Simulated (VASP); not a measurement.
# SbPd (P6_3/mmc) in VASP: notebook, part 3 of 3

VASP 6.6.1.

### 5 Single point, PBEsol (19.55 Å³/atom)

This run uses another cell than the first one, of 19.55 Å³/atom.

The input, INCAR:

```
SYSTEM = SbPd
PREC = Accurate
ENCUT = 520
EDIFF = 1E-6
ISMEAR = 0
SIGMA = 0.1
LREAL = .FALSE.
LASPH = .TRUE.
NELM = 80
ALGO = Normal
ISIF = 2
LWAVE = .FALSE.
LCHARG = .FALSE.
GGA = PS
NBANDS = 23
```

The input, KPOINTS:

```
Automatic mesh
0
G
  12 12 8
  0 0 0
```

The input, POSCAR:

```
SbPd
1.0
    4.0463675289      0.0000000000      0.0000000000
   -2.0231837644      3.5042570731      0.0000000000
    0.0000000000      0.0000000000      5.5161456498
Sb Pd
2 2
Direct
    0.3333333333      0.6666666667      0.2500000000
    0.6666666667      0.3333333333      0.7500000000
    0.0000000000      0.0000000000      0.0000000000
    0.0000000000      0.0000000000      0.5000000000
```

Potentials or basis: VASP PAW PBE potentials, release 64 (Sb, Pd).

On the command line:

```
> cat potpaw_PBE.64/Sb/POTCAR potpaw_PBE.64/Pd/POTCAR > POTCAR
> mpirun -np 1 vasp_std > vasp.out
```

OUTCAR:

```text
SYSTEM = SbPd
   PREC = Accurate
   ENCUT = 520
   EDIFF = 1E-6
   ISMEAR = 0
   LREAL = .FALSE.
   LASPH = .TRUE.
   NELM = 80
   ISIF = 2
   GGA = PS

 ion  position               nearest neighbor table
   1  0.333  0.667  0.250-   3 2.71   4 2.71   3 2.71   4 2.71   3 2.71   4 2.71   2 3.61   2 3.61
                             2 3.61   2 3.61   2 3.61   2 3.61
   2  0.667  0.333  0.750-   3 2.71   4 2.71   3 2.71   4 2.71   3 2.71   4 2.71   1 3.61   1 3.61
                             1 3.61   1 3.61   1 3.61   1 3.61
   3  0.000  0.000  0.000-   1 2.71   2 2.71   1 2.71   2 2.71   2 2.71   1 2.71   4 2.76   4 2.76

   4  0.000  0.000  0.500-   1 2.71   2 2.71   1 2.71   2 2.71   2 2.71   1 2.71   3 2.76   3 2.76

  LATTYP: Found a hexagonal cell.
 ALAT       =     4.0463675289
 C/A-ratio  =     1.3632339649

  Lattice vectors:

 A1 = (   4.0463675289,   0.0000000000,   0.0000000000)
 A2 = (  -2.0231837644,   3.5042570731,   0.0000000000)
 A3 = (   0.0000000000,   0.0000000000,   5.5161456498)

Analysis of symmetry for initial positions (statically):
=====================================================================
 Subroutine PRICEL returns:
 Original cell was already a primitive cell.

 Routine SETGRP: Setting up the symmetry group for a
 hexagonal supercell.

 Subroutine GETGRP returns: Found 24 space group operations
 (whereof 12 operations were pure point group operations)
 out of a pool of 24 trial point group operations.

The static configuration has the point symmetry D_3d.
 The point group associated with its full space group is D_6h.

Analysis of symmetry for dynamics (positions and initial velocities):
=====================================================================
 Subroutine PRICEL returns:
 Original cell was already a primitive cell.

 Routine SETGRP: Setting up the symmetry group for a
 hexagonal supercell.

 Subroutine GETGRP returns: Found 24 space group operations
 (whereof 12 operations were pure point group operations)
 out of a pool of 24 trial point group operations.

The dynamic configuration has the point symmetry D_3d.
 The point group associated with its full space group is D_6h.

 Subroutine INISYM returns: Found 24 space group operations
 (whereof 12 operations are pure point group operations),
 and found     1 'primitive' translations

----------------------------------------------------------------------------------------

                                     Primitive cell

  volume of cell :      78.2163

  direct lattice vectors                    reciprocal lattice vectors
     4.046367529  0.000000000  0.000000000     0.247135237  0.142683596  0.000000000
    -2.023183764  3.504257073  0.000000000     0.000000000  0.285367192  0.000000000
     0.000000000  0.000000000  5.516145650     0.000000000  0.000000000  0.181286004

  length of vectors
     4.046367529  4.046367529  5.516145650     0.285367192  0.285367192  0.181286004

  position of ions in fractional coordinates (direct lattice)
     0.333333333  0.666666667  0.250000000
     0.666666667  0.333333333  0.750000000
     0.000000000  0.000000000  0.000000000
     0.000000000  0.000000000  0.500000000

  ion indices of the primitive-cell ions
   primitive index   ion index
                 1           1
                 2           2
                 3           3
                 4           4

[... 30 lines left out ...]
  0.166667  0.000000  0.000000      6.000000
  0.250000  0.000000  0.000000      6.000000
  0.333333  0.000000  0.000000      6.000000
  0.416667  0.000000  0.000000      6.000000
[... 16 lines left out ...]
  0.250000  0.000000  0.125000     12.000000
  0.333333  0.000000  0.125000     12.000000
 [... further k-points ...]
   k-points           NKPTS =     95   k-points in BZ     NKDIM =     95   number of bands    NBANDS=     23
   number of dos      NEDOS =    301   number of ions     NIONS =      4
   total plane-waves  NPLWV =  37800
   dimension x,y,z NGX =    30 NGY =   30 NGZ =   42
   dimension x,y,z NGXF=    60 NGYF=   60 NGZF=   84
   ions per type =               2   2
   NGX,Y,Z   is equivalent  to a cutoff of  12.33, 12.33, 12.66 a.u.
   NGXF,Y,Z  is equivalent  to a cutoff of  24.65, 24.65, 25.32 a.u.
 SYSTEM =  SbPd
   PREC   = accura    normal or accurate (medium, high low for compatibility)
   ISTART =      0    job   : 0-new  1-cont  2-samecut
   ICHARG =      2    charge: 1-file 2-atom 10-const
   ISPIN  =      1    spin polarized calculation?
   LNONCOLLINEAR =      F non collinear calculations
   LSORBIT =      F    spin-orbit coupling
   LASPH  =      T    aspherical Exc in radial PAW
   ENCUT  =  520.0 eV  38.22 Ry    6.18 a.u.   7.52  7.52 10.26*2*pi/ulx,y,z
   NELM   =     80;   NELMIN=  2; NELMDL= -5     # of ELM steps
   EDIFF  = 0.1E-05   stopping-criterion for ELM
   LREAL  =      F    real-space projection
   EDIFFG = 0.1E-04   stopping-criterion for IOM
   NSW    =      0    number of steps for IOM
   IBRION =     -1    ionic relax: 0-MD 1-quasi-New 2-CG
   NFREE  =      0    steps in history (QN), initial steepest desc. (CG)
   ISIF   =      2    stress and relaxation
   ISYM   =      2    0-nonsym 1-usesym 2-fastsym
   POTIM  = 0.5000    time-step for ionic-motion
   TEBEG  =    0.0;   TEEND  =   0.0 temperature during run
   PSTRESS=    0.0 pullay stress
   NELECT =      30.0000    total number of electrons
   NUPDOWN=      -1.0000    fix difference up-down
   EMIN   =  10.00;   EMAX   =-10.00  energy-range for DOS
   EFERMI =   0.00;   METHOD = LEGACY
   ISMEAR =     0;   SIGMA  =   0.10  broadening in eV -4-tet -1-fermi 0-gaus
   EFERMI_NEDOS =   21; number of points for ismear=-14 and -15
   IALGO  =     38    algorithm
   IMIX   =      4    mixing-type and parameters
     AMIX     =   0.40;   BMIX     =  1.00
     AMIX_MAG =   1.60;   BMIX_MAG =  1.00
  volume/ion in A,a.u.               =      19.55       131.96
  Fermi-wavevector in a.u.,A,eV,Ry     =   1.189459  2.247752 19.249705  1.414813
  Thomas-Fermi vector in A             =   2.325566
   LORBIT       =      0    0 simple, 1 ext, 2 COOP (PROOUT), +10 PAW based schemes
   GGA     = PS    functional components
   LHFCALC =     F    Hartree Fock is set to
   AEXX    =    0.0000 exact exchange contribution
   IVDW    =     0    specifies the selected vdW correction
   LEPSILON=     F    determine dielectric tensor
   LRPA    =     F    only Hartree local field effects (RPA)
 non-spin polarized calculation
 Gauss-broadening in eV      SIGMA  =   0.10
  energy-cutoff  :      520.00
  volume of cell :       78.22
 maximum number of plane-waves:      2127
   NGX = 15   NGY = 15   NGZ = 21

 number of electron      30.0000008 magnetization

 Free energy of the ion-electron system (eV)
  ---------------------------------------------------
  ext. energy  EPLUGINS =         0.00000000
  ---------------------------------------------------
  free energy    TOTEN  =       -22.87821265 eV

  energy without entropy =      -22.87065316  energy(sigma->0) =      -22.87443291

 E-fermi :   9.9536     XC(G=0): -11.6303

 val. band max:        9.9440919107   @ k =   0.3333   0.0833   0.5000
 cond. band min:       9.9577161048   @ k =   0.4167   0.1667   0.0000
 fundamental gap:      0.0136241941
 Fermi energy:         9.9536182777

 k-point     1 :       0.0000    0.0000    0.0000
  band No.  band energies     occupation
      1      -2.4861      2.00000
      2       1.0893      2.00000
      3       3.5237      2.00000
      4       4.4310      2.00000
      5       4.4310      2.00000
      6       4.8868      2.00000
[... 613 lines left out ...]
     22      17.0275      0.00000
     23      18.4877      0.00000

 [... further k-points ...]

------------------------ aborting loop because EDIFF is reached ----------------------------------------

  FORCE on cell =-STRESS in cart. coord.  units (eV):
  Direction    XX          YY          ZZ          XY          YZ          ZX
  --------------------------------------------------------------------------------------
  -------------------------------------------------------------------------------------
  Total        1.8807057      1.8807057      1.8751346      0.0000000      0.0000000      0.0000000
  in kB       38.5242686     38.5242686     38.4101509      0.0000000      0.0000000      0.0000000
  external PRESSURE =      38.4862294 kB  Pullay stress =       0.0000000 kB

 VOLUME and BASIS-vectors are now :
 -----------------------------------------------------------------------------
  energy-cutoff  :      520.00
  volume of cell :       78.22
      direct lattice vectors                 reciprocal lattice vectors
     4.046367529  0.000000000  0.000000000     0.247135237  0.142683596  0.000000000
    -2.023183764  3.504257073  0.000000000     0.000000000  0.285367192  0.000000000
     0.000000000  0.000000000  5.516145650     0.000000000  0.000000000  0.181286004

 POSITION                                       TOTAL-FORCE (eV/Angst)
 -----------------------------------------------------------------------------------
     -0.00000      2.33617      1.37904         0.000000      0.000000      0.000000
      2.02318      1.16809      4.13711        -0.000000      0.000000      0.000000
      0.00000      0.00000      0.00000         0.000000      0.000000      0.000000
      0.00000      0.00000      2.75807        -0.000000      0.000000      0.000000
 -----------------------------------------------------------------------------------
    total drift:                               -0.000000      0.000000      0.000000

  FREE ENERGIE OF THE ION-ELECTRON SYSTEM (eV)
  ---------------------------------------------------
  free  energy   TOTEN  =       -22.8782126522 eV

  energy  without entropy=      -22.8706531643  energy(sigma->0) =      -22.87443291
```

OSZICAR:

```text
N       E                     dE             d eps       ncg     rms          rms(c)
DAV:   1     0.168263079086E+03    0.16826E+03   -0.12554E+04  4370   0.115E+03
DAV:   2    -0.171867512568E+02   -0.18545E+03   -0.17533E+03  5079   0.245E+02
DAV:   3    -0.233095322899E+02   -0.61228E+01   -0.60344E+01  5276   0.479E+01
DAV:   4    -0.233764963688E+02   -0.66964E-01   -0.66936E-01  4902   0.528E+00
DAV:   5    -0.233779561207E+02   -0.14598E-02   -0.14597E-02  5400   0.825E-01    0.112E+01
DAV:   6    -0.230175354873E+02    0.36042E+00   -0.16158E+00  4755   0.115E+01    0.541E+00
DAV:   7    -0.229146370076E+02    0.10290E+00   -0.30252E-01  4552   0.543E+00    0.336E+00
DAV:   8    -0.228789484211E+02    0.35689E-01   -0.10287E-01  4916   0.254E+00    0.276E-01
DAV:   9    -0.228784521041E+02    0.49632E-03   -0.24472E-03  4895   0.321E-01    0.205E-01
DAV:  10    -0.228782201716E+02    0.23193E-03   -0.92696E-04  4636   0.183E-01    0.307E-02
DAV:  11    -0.228782123003E+02    0.78713E-05   -0.48602E-05  5364   0.578E-02    0.150E-02
DAV:  12    -0.228782137960E+02   -0.14957E-05   -0.31688E-06  4701   0.109E-02    0.983E-03
DAV:  13    -0.228782127512E+02    0.10448E-05   -0.44087E-07  2927   0.406E-03    0.251E-03
DAV:  14    -0.228782126522E+02    0.98953E-07   -0.13473E-07  2353   0.270E-03
   1 F= -.22878213E+02 E0= -.22874433E+02  d E =-.755949E-02
```

Run time: 73 s. Hardware: 1 thread of AMD EPYC 9R45 (Zen 5), shared host; peak memory 0.26 GiB.

Results:

* Free energy: -22.8782 eV
* Pressure: 3.8 GPa
* Band gap on the k mesh: zero (bands 15 and 16 overlap by 4.23 eV)

Caveat: the cell stands under pressure; the PAW data sets were made with another functional, which shifts forces and pressure a little; spin-orbit coupling is left out, which moves the levels of the heavy elements.

### 6 Overview

```csv
cell,gap on the mesh (eV),pressure (GPa)
"a = 3.915, b = 3.915, c = 5.346 Å, angles 90.0, 90.0, 120.0°, 4 atoms",none,21.5
"a = 3.959, b = 3.959, c = 5.406 Å, angles 90.0, 90.0, 120.0°, 4 atoms",none,14.5
"a = 4.004, b = 4.004, c = 5.459 Å, angles 90.0, 90.0, 120.0°, 4 atoms",none,8.7
"a = 4.046, b = 4.046, c = 5.516 Å, angles 90.0, 90.0, 120.0°, 4 atoms",none,3.8
```

Alike in all rows: task single point; level PBEsol; potentials or basis VASP PAW PBE potentials, release 64 (Sb, Pd); no spin polarisation; k mesh 12 × 12 × 8; cutoff (eV) 520; smearing gaussian 0.1 eV.

Caveats: the cell stands under pressure; the PAW data sets were made with another functional, which shifts forces and pressure a little; spin-orbit coupling is left out, which moves the levels of the heavy elements.

Absolute energies hang on the potentials; compare differences alone.

The gap in the log of VASP goes by the Fermi energy; the results here count the filled bands.